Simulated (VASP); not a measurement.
# Lattice of ScAgTe4Pb2 across functionals

How much does the cell of ScAgTe4Pb2 depend on the functional? The levels: PBE, LDA, PBEsol, r2SCAN and PBE + D3(BJ). The cell is invented: it takes the structure of a Materials Project entry for AgSbPb2S4 (space group 139 there), with some of its atoms replaced by other elements, volume scaled by an estimate. It may not be a known or stable phase.

Program: VASP 6.6.1. Level of theory: PBE; plane waves and PAW (Pb_d, Te, Ag, Sc_sv), in the first sound run; inputs show where later runs differ. Results are calculated unless marked as measured.

### 1. The starting structure

Before any relaxation, the start is as follows. Symmetry: I4/mmm, No. 139, tetragonal system. Conventional cell: a = 5.983 Å, b = 5.983 Å, c = 12.573 Å, α = 90.00°, β = 90.00°, γ = 90.00°. Nearest to Pb lie 6 Te at 3.01 to 3.14 Å. Nearest to Te lie 2 Ag at 2.99 Å and 2 Sc at 2.99 Å and 2 Pb at 3.14 Å. Nearest to Te lie 1 Sc at 2.82 Å and 4 Pb at 3.01 Å and 1 Ag at 3.46 Å. Nearest to Ag lie 6 Te at 2.99 to 3.46 Å. Nearest to Sc lie 6 Te at 2.82 to 2.99 Å. It derives from AgSbPb2S4. it takes the structure of a Materials Project entry for AgSbPb2S4 (space group 139 there), with some of its atoms replaced by other elements, volume scaled by an estimate. Farther neighbours and most contacts between anions are not listed.

### 2. Rough relaxation of the start cell

The start is only an estimate, so a cheap relaxation brings it near a minimum before any careful run. PBE, the usual starting point, adds the gradient of the density.

Input file INCAR:

```
SYSTEM = ScAgTe4Pb2
PREC = Normal
ENCUT = 400
EDIFF = 1E-05
NELM = 60
ISMEAR = -1
SIGMA = 0.05
LREAL = .FALSE.
ALGO = Fast
GGA = PE
NBANDS = 45
LORBIT = 11
LWAVE = .FALSE.
LCHARG = .FALSE.
KPAR = 4
IBRION = 2
NSW = 40
ISIF = 3
EDIFFG = -0.04
```

Input file POSCAR:

```
ScAgTe4Pb2
1.0
   -2.9912940000      2.9912940000      6.2866690000
    2.9912940000     -2.9912940000      6.2866690000
    2.9912940000      2.9912940000     -6.2866690000
Pb Te Ag Sc
2 4 1 1
Direct
    0.2500000000      0.7500000000      0.5000000000
    0.7500000000      0.2500000000      0.5000000000
    0.0000000000      0.5000000000      0.5000000000
    0.2754730000      0.2754730000      0.0000000000
    0.5000000000      0.0000000000      0.5000000000
    0.7245270000      0.7245270000      0.0000000000
    0.0000000000      0.0000000000      0.0000000000
    0.5000000000      0.5000000000      0.0000000000
```

Input file KPOINTS:

```
Automatic mesh
0
Gamma
4 4 4
0 0 0
```

The projector-augmented-wave data sets are Pb_d, Te, Ag and Sc_sv (PBE family, release 64).

The run is started by

```console
$ mpirun -np 4 vasp_std
```

The log of the run:

```text
[banner, memory and clock lines left out]
running    4 mpi-ranks, on    1 nodes
 distrk:  each k-point on    1 cores,    4 groups
 distr:  one band on    1 cores,    1 groups

 POSCAR found type information on POSCAR PbTeAgSc
 POSCAR found :  4 types and       8 ions
 LDA part: xc-table for (Slater+PW92), standard interpolation
 POSCAR, INCAR and KPOINTS ok, starting setup
 FFT: planning ... GRIDC
 FFT: planning ... GRID_SOFT
 FFT: planning ... GRID
 WAVECAR not read
 entering main loop
       N       E                     dE             d eps       ncg     rms          rms(c)
DAV:   1     0.749983804549E+03    0.74998E+03   -0.27779E+04  1202   0.131E+03
DAV:   2     0.607864616165E+02   -0.68920E+03   -0.67730E+03  1170   0.423E+02
DAV:   3    -0.288704597215E+02   -0.89657E+02   -0.86968E+02  1652   0.171E+02
DAV:   4    -0.337862226263E+02   -0.49158E+01   -0.48687E+01  1676   0.423E+01
DAV:   5    -0.339652088921E+02   -0.17899E+00   -0.17854E+00  1948   0.914E+00    0.111E+01
RMM:   6    -0.319882999843E+02    0.19769E+01   -0.62292E+00  1348   0.124E+01    0.585E+00
RMM:   7    -0.320698929831E+02   -0.81593E-01   -0.22749E+00  1454   0.482E+00    0.311E+00
RMM:   8    -0.320344411692E+02    0.35452E-01   -0.42726E-01  1393   0.452E+00    0.247E+00
RMM:   9    -0.320128913401E+02    0.21550E-01   -0.10146E-01  1512   0.197E+00    0.689E-01
RMM:  10    -0.320051878687E+02    0.77035E-02   -0.77035E-02  1567   0.130E+00    0.233E-01
RMM:  11    -0.320060702884E+02   -0.88242E-03   -0.19277E-02  1613   0.661E-01    0.130E-01
RMM:  12    -0.320064259551E+02   -0.35567E-03   -0.85486E-03  1630   0.356E-01    0.726E-02
RMM:  13    -0.320067286957E+02   -0.30274E-03   -0.40188E-03  1475   0.219E-01    0.201E-02
RMM:  14    -0.320069914202E+02   -0.26272E-03   -0.28252E-03  1423   0.141E-01    0.208E-02
RMM:  15    -0.320071411755E+02   -0.14976E-03   -0.15860E-03  1149   0.981E-02    0.315E-02
RMM:  16    -0.320072497179E+02   -0.10854E-03   -0.11647E-03  1003   0.711E-02    0.283E-02
RMM:  17    -0.320073028840E+02   -0.53166E-04   -0.64333E-04   939   0.551E-02    0.257E-02
RMM:  18    -0.320073438254E+02   -0.40941E-04   -0.49969E-04   897   0.427E-02    0.224E-02
RMM:  19    -0.320073672915E+02   -0.23466E-04   -0.28288E-04   850   0.338E-02    0.217E-02
RMM:  20    -0.320074004963E+02   -0.33205E-04   -0.27022E-04   813   0.269E-02    0.286E-02
RMM:  21    -0.320073988556E+02    0.16407E-05   -0.11481E-04   785   0.243E-02    0.217E-02
RMM:  22    -0.320074039337E+02   -0.50781E-05   -0.11117E-04   770   0.182E-02    0.166E-02
RMM:  23    -0.320074047367E+02   -0.80297E-06   -0.53084E-05   735   0.188E-02
   1 F= -.32007405E+02 E0= -.32004506E+02  d E =-.320074E+02
 curvature:   0.00 expect dE= 0.000E+00 dE for cont linesearch  0.000E+00
 trial: gam= 0.00000 g(F)=  0.567E-02 g(S)=  0.181E+01 ort = 0.000E+00 (trialstep = 0.100E+01)
 search vector abs. value=  0.182E+01
 bond charge predicted
       N       E                     dE             d eps       ncg     rms          rms(c)
DAV:   1    -0.520401210247E+02   -0.20033E+02   -0.59526E+02  1375   0.265E+02    0.413E+01
RMM:   2    -0.570851340868E+02   -0.50450E+01   -0.93505E+01  1356   0.715E+01    0.171E+01
RMM:   3    -0.420970129990E+02    0.14988E+02   -0.14275E+01  1316   0.307E+01    0.121E+01
RMM:   4    -0.325113396731E+02    0.95857E+01   -0.18978E+01  1329   0.257E+01    0.446E+00
RMM:   5    -0.325982006696E+02   -0.86861E-01   -0.35412E+00  1515   0.103E+01    0.376E+00
RMM:   6    -0.331807001698E+02   -0.58250E+00   -0.16991E+00  1460   0.741E+00    0.359E+00
RMM:   7    -0.326029270039E+02    0.57777E+00   -0.27851E-01  1369   0.432E+00    0.183E+00
RMM:   8    -0.324768730508E+02    0.12605E+00   -0.51768E-01  1459   0.318E+00    0.612E-01
RMM:   9    -0.324718884130E+02    0.49846E-02   -0.44359E-02  1617   0.130E+00    0.206E-01
RMM:  10    -0.324739106506E+02   -0.20222E-02   -0.19850E-02  1740   0.520E-01    0.141E-01
RMM:  11    -0.324742606866E+02   -0.35004E-03   -0.38970E-03  1577   0.327E-01    0.118E-01
RMM:  12    -0.324738982986E+02    0.36239E-03   -0.19173E-03  1386   0.226E-01    0.402E-02
RMM:  13    -0.324739673797E+02   -0.69081E-04   -0.88229E-04  1427   0.115E-01    0.327E-02
RMM:  14    -0.324739777661E+02   -0.10386E-04   -0.23344E-04  1132   0.653E-02    0.270E-02
RMM:  15    -0.324740027947E+02   -0.25029E-04   -0.13130E-04   964   0.499E-02    0.261E-02
RMM:  16    -0.324739850749E+02    0.17720E-04   -0.12250E-04  1011   0.399E-02    0.487E-03
RMM:  17    -0.324739893741E+02   -0.42992E-05   -0.51118E-05   811   0.307E-02
   2 F= -.32473989E+02 E0= -.32473248E+02  d E =-.466585E+00
 trial-energy change:   -0.466585  1 .order   -0.577152   -1.815467    0.661162
 step:   0.6742(harm=  0.7330)  dis= 0.00788  next Energy=   -32.585516 (dE=-0.578E+00)
 bond charge predicted
       N       E                     dE             d eps       ncg     rms          rms(c)
DAV:   1    -0.345317486214E+02   -0.20578E+01   -0.54549E+01  1370   0.683E+01    0.841E+00
RMM:   2    -0.327884571203E+02    0.17433E+01   -0.46437E+00  1230   0.184E+01    0.285E+00
RMM:   3    -0.325772193237E+02    0.21124E+00   -0.16129E+00  1310   0.848E+00    0.157E+00
RMM:   4    -0.325760954657E+02    0.11239E-02   -0.29938E-01  1462   0.330E+00    0.898E-01
RMM:   5    -0.325771083405E+02   -0.10129E-02   -0.84557E-02  1534   0.165E+00    0.358E-01
RMM:   6    -0.325778373152E+02   -0.72897E-03   -0.27512E-02  1510   0.107E+00    0.344E-01
RMM:   7    -0.325781085034E+02   -0.27119E-03   -0.71633E-03  1573   0.569E-01    0.178E-01
RMM:   8    -0.325780369583E+02    0.71545E-04   -0.47199E-03  1549   0.343E-01    0.720E-02
RMM:   9    -0.325780958960E+02   -0.58938E-04   -0.10256E-03  1528   0.180E-01    0.552E-02
RMM:  10    -0.325780995756E+02   -0.36796E-05   -0.72587E-04  1158   0.119E-01    0.269E-02
RMM:  11    -0.325781181097E+02   -0.18534E-04   -0.23081E-04  1162   0.782E-02    0.323E-02
RMM:  12    -0.325781160825E+02    0.20271E-05   -0.18720E-04  1023   0.548E-02    0.121E-02
RMM:  13    -0.325781206852E+02   -0.46027E-05   -0.65845E-05   857   0.386E-02
   3 F= -.32578121E+02 E0= -.32576934E+02  d E =-.570716E+00
 curvature:  -0.35 expect dE=-0.296E-03 dE for cont linesearch -0.897E-05
 trial: gam=-0.00330 g(F)=  0.144E-08 g(S)=  0.849E-03 ort = 0.683E-02 (trialstep = 0.935E+00)
 search vector abs. value=  0.824E-03
 reached required accuracy - stopping structural energy minimisation
```

Wall time 2.9 min (4 MPI ranks of AMD EPYC 7R43, shared host); peak memory 1.1 GiB; 10 min of CPU time.

Lines that name or quote the potential files are left out of all logs, and their timing lines are given in words.

From OUTCAR (step 2):

```text
ion  position               nearest neighbor table
   1  0.250  0.750  0.500-   4 3.01   6 3.01   4 3.01   6 3.01   5 3.14   3 3.14
   2  0.750  0.250  0.500-   4 3.01   6 3.01   4 3.01   6 3.01   5 3.14   3 3.14
   3  0.000  0.500  0.500-   7 2.99   8 2.99   7 2.99   8 2.99   1 3.14   2 3.14
   4  0.275  0.275  0.000-   8 2.82   2 3.01   1 3.01   1 3.01   2 3.01   7 3.46
   5  0.500  0.000  0.500-   7 2.99   8 2.99   8 2.99   7 2.99   1 3.14   2 3.14
   6  0.725  0.725  0.000-   8 2.82   2 3.01   1 3.01   1 3.01   2 3.01   7 3.46
   7  0.000  0.000  0.000-   3 2.99   5 2.99   3 2.99   5 2.99   4 3.46   6 3.46
   8  0.500  0.500  0.000-   4 2.82   6 2.82   5 2.99   3 2.99   5 2.99   3 2.99

  LATTYP: Found a body centered tetragonal cell.
 ALAT       =     5.9825880000
 C/A-ratio  =     2.1016553371

 Subroutine GETGRP returns: Found 16 space group operations
 (whereof 16 operations were pure point group operations)

The static configuration has the point symmetry D_4h.

 Found     13 irreducible k-points:

   k-points           NKPTS =     13   k-points in BZ     NKDIM =     13   number of bands    NBANDS=     45

   dimension x,y,z NGX =    40 NGY =   40 NGZ =   40
   dimension x,y,z NGXF=    80 NGYF=   80 NGZF=   80

   ENCUT  =  400.0 eV  29.40 Ry    5.42 a.u.  12.36 12.36 12.36*2*pi/ulx,y,z

   NELECT =      74.0000    total number of electrons

 k-points in reciprocal lattice and weights: Automatic mesh
   0.00000000  0.00000000  0.00000000       0.016
   0.25000000 -0.00000000  0.00000000       0.125
   0.50000000 -0.00000000  0.00000000       0.062
   0.25000000  0.25000000  0.00000000       0.125
   0.50000000  0.25000000  0.00000000       0.250
  -0.25000000  0.25000000  0.00000000       0.062
   0.50000000  0.50000000  0.00000000       0.031
   0.25000000  0.25000000  0.25000000       0.031
  -0.25000000  0.25000000  0.25000000       0.062
   0.50000000  0.50000000  0.25000000       0.062
  -0.25000000  0.50000000  0.25000000       0.125
  -0.25000000 -0.25000000  0.25000000       0.031
   0.50000000  0.50000000  0.50000000       0.016

 average (electrostatic) potential at core
       1 -92.0611       2 -92.0611       3 -88.6169       4 -88.6141       5 -88.6169
       6 -88.6141       7 -72.7790       8 -46.9994

 E-fermi :   5.8000

 k-point     1 :       0.0000    0.0000    0.0000
  band No.  band energies     occupation
    ...
     33       2.9615      2.00000
     34       4.5154      2.00000
     35       4.5154      2.00000
     36       4.5323      2.00000
     37       4.9630      2.00000
     38       5.9259      0.14916
     39       6.0936      0.00561
     40       6.3138      0.00007
     41       6.3138      0.00007
     42       6.4178      0.00001
    ...

 k-point     2 :       0.2500   -0.0000    0.0000
  band No.  band energies     occupation
    ...
     33       3.5975      2.00000
     34       4.0012      2.00000
     35       4.1818      2.00000
     36       4.3771      2.00000
     37       4.5787      2.00000
     38       6.3005      0.00009
     39       6.4065      0.00001
     40       6.5204      0.00000
     41       6.5480      0.00000
     42       6.8463      0.00000
    ...

 k-point     3 :       0.5000   -0.0000    0.0000
  band No.  band energies     occupation
    ...
     33       3.4385      2.00000
     34       3.6681      2.00000
     35       4.3377      2.00000
     36       4.4021      2.00000
     37       4.9771      2.00000
     38       6.2862      0.00012
     39       6.5859      0.00000
     40       6.6740      0.00000
     41       6.7810      0.00000
     42       7.2553      0.00000
    ...

  Total        0.1409698      0.1409698     -0.3178958      0.0000000      0.0000000      0.0000000
  in kB        0.8935209      0.8935209     -2.0149460      0.0000000      0.0000000      0.0000000
  external PRESSURE =      -0.0759681 kB  Pullay stress =       0.0000000 kB

  energy-cutoff  :      400.00
  volume of cell :      252.77
      direct lattice vectors                 reciprocal lattice vectors
    -3.129365298  3.129365298  6.452966336     0.000000000  0.159776809  0.077483745
     3.129365298 -3.129365298  6.452966336     0.159776809  0.000000000  0.077483745
     3.129365298  3.129365298 -6.452966336     0.159776809  0.159776809  0.000000000

 POSITION                                       TOTAL-FORCE (eV/Angst)
 -----------------------------------------------------------------------------------
      3.12937      0.00000      3.22648        -0.000000      0.000000     -0.000000
      0.00000      3.12937      3.22648        -0.000000      0.000000     -0.000000
      3.12937      0.00000      0.00000        -0.000000      0.000000     -0.000000
      0.00000      0.00000      3.54700        -0.000000     -0.000000     -0.000122
      0.00000      3.12937      0.00000        -0.000000      0.000000     -0.000000
      0.00000      0.00000      9.35893         0.000000      0.000000      0.000122
      0.00000      0.00000      0.00000        -0.000000      0.000000     -0.000000
      0.00000      0.00000      6.45297        -0.000000      0.000000     -0.000000
 -----------------------------------------------------------------------------------
    total drift:                               -0.000000     -0.000000      0.000000

  FREE ENERGIE OF THE ION-ELECTRON SYSTEM (eV)
  ---------------------------------------------------
  free  energy   TOTEN  =       -32.5781206852 eV

  energy  without entropy=      -32.5757478597  energy(sigma->0) =      -32.57693427

 reached required accuracy - stopping structural energy minimisation

 total charge
# of ion       s       p       d       tot
------------------------------------------
    1        1.458   0.598   9.838  11.894
    2        1.458   0.598   9.838  11.894
    3        1.361   2.006   0.016   3.384
    4        1.367   2.046   0.022   3.435
    5        1.361   2.006   0.016   3.384
    6        1.367   2.046   0.022   3.435
    7        0.269   0.131   9.286   9.687
    8        2.169   6.094   0.907   9.170
--------------------------------------------------
tot         10.812  15.527  29.945  56.284

[... 3 further parts left out ...]
```

The gap is read on the k-mesh alone, so it is an upper bound where the band edges lie off the mesh. This relaxation is a rough one on cheap settings, only to bring the start near its minimum. After so large a change of volume the plane waves of the start cell no longer fit, so the final stress carries a basis-set error. The run keeps the 16 symmetry operations of its start, so it cannot find a distortion of lower symmetry.

Step by step:

```
step  energy less that of the first step (eV)  largest force (eV/Å)  pressure (GPa)  volume (Å³)
   1                                   0.0000                0.2423            6.93       225.01
   2                                  -0.4666                0.1155           -2.19       266.95
   3                                  -0.5707                0.0001           -0.01       252.77
```

```
conventional cell, symmetrised  before   after   change
                         a (Å)   5.983   6.259   +4.6 %
                         b (Å)   5.983   6.259   +4.6 %
                         c (Å)  12.573  12.906   +2.6 %
              volume (Å³/atom)   28.13   31.60  +12.3 %
```

Final coordinates:

```
Pb Te Ag Sc
1.0
    -3.12937    3.12937    6.45297
     3.12937   -3.12937    6.45297
     3.12937    3.12937   -6.45297
Pb Te Ag Sc
2 4 1 1
Direct
  0.25000 0.75000 0.50000
  0.75000 0.25000 0.50000
  0.00000 0.50000 0.50000
  0.27483 0.27483 0.00000
  0.50000 0.00000 0.50000
  0.72517 0.72517 0.00000
  0.00000 0.00000 0.00000
  0.50000 0.50000 0.00000
```

This step gave:

| Property | Result |
| --- | --- |
| electrons | 74 |
| bands | 45 |
| irreducible k-points | 13 |
| symmetry operations | 16 |
| free energy (TOTEN) | -32.58 eV |
| energy at zero smearing | -32.58 eV |
| Fermi energy | 5.8 eV |
| pressure | -0.007597 GPa |
| metallic | no |
| valence top at k | 0.5, 0.5, 0 |
| conduction bottom at k | 0.5, 0.5, 0.5 |
| least direct gap at k | 0.5, 0.5, 0 |
| SCF cycles over all ionic steps | 53 |
| gap on the k-mesh | 0.2391 eV |
| least direct gap on the k-mesh | 0.6913 eV |

It ends with forces under 0.001 eV/Å and a pressure of -0.01 GPa.

(Part 1 of 4 ends here.)

[Lines on the potential files, build, host, timing and source positions are cut from VASP's logs without a mark.]

[Logs are printed without paths, hosts, clocks, repeated set-up lines and the standing remarks that a program may print on its own settings, such as how far it seeks lower states.]

[Hosts, paths, dates, database ids (printed as entryN), source tags and the programs' standing remarks are cut or masked in the printed files.]

[A measured line is paired with the nearest computed mode of its activity, which favours agreement.]

[In band tables of VASP the shares of atoms and orbitals are scaled to a sum of 1 inside the atoms' spheres.]
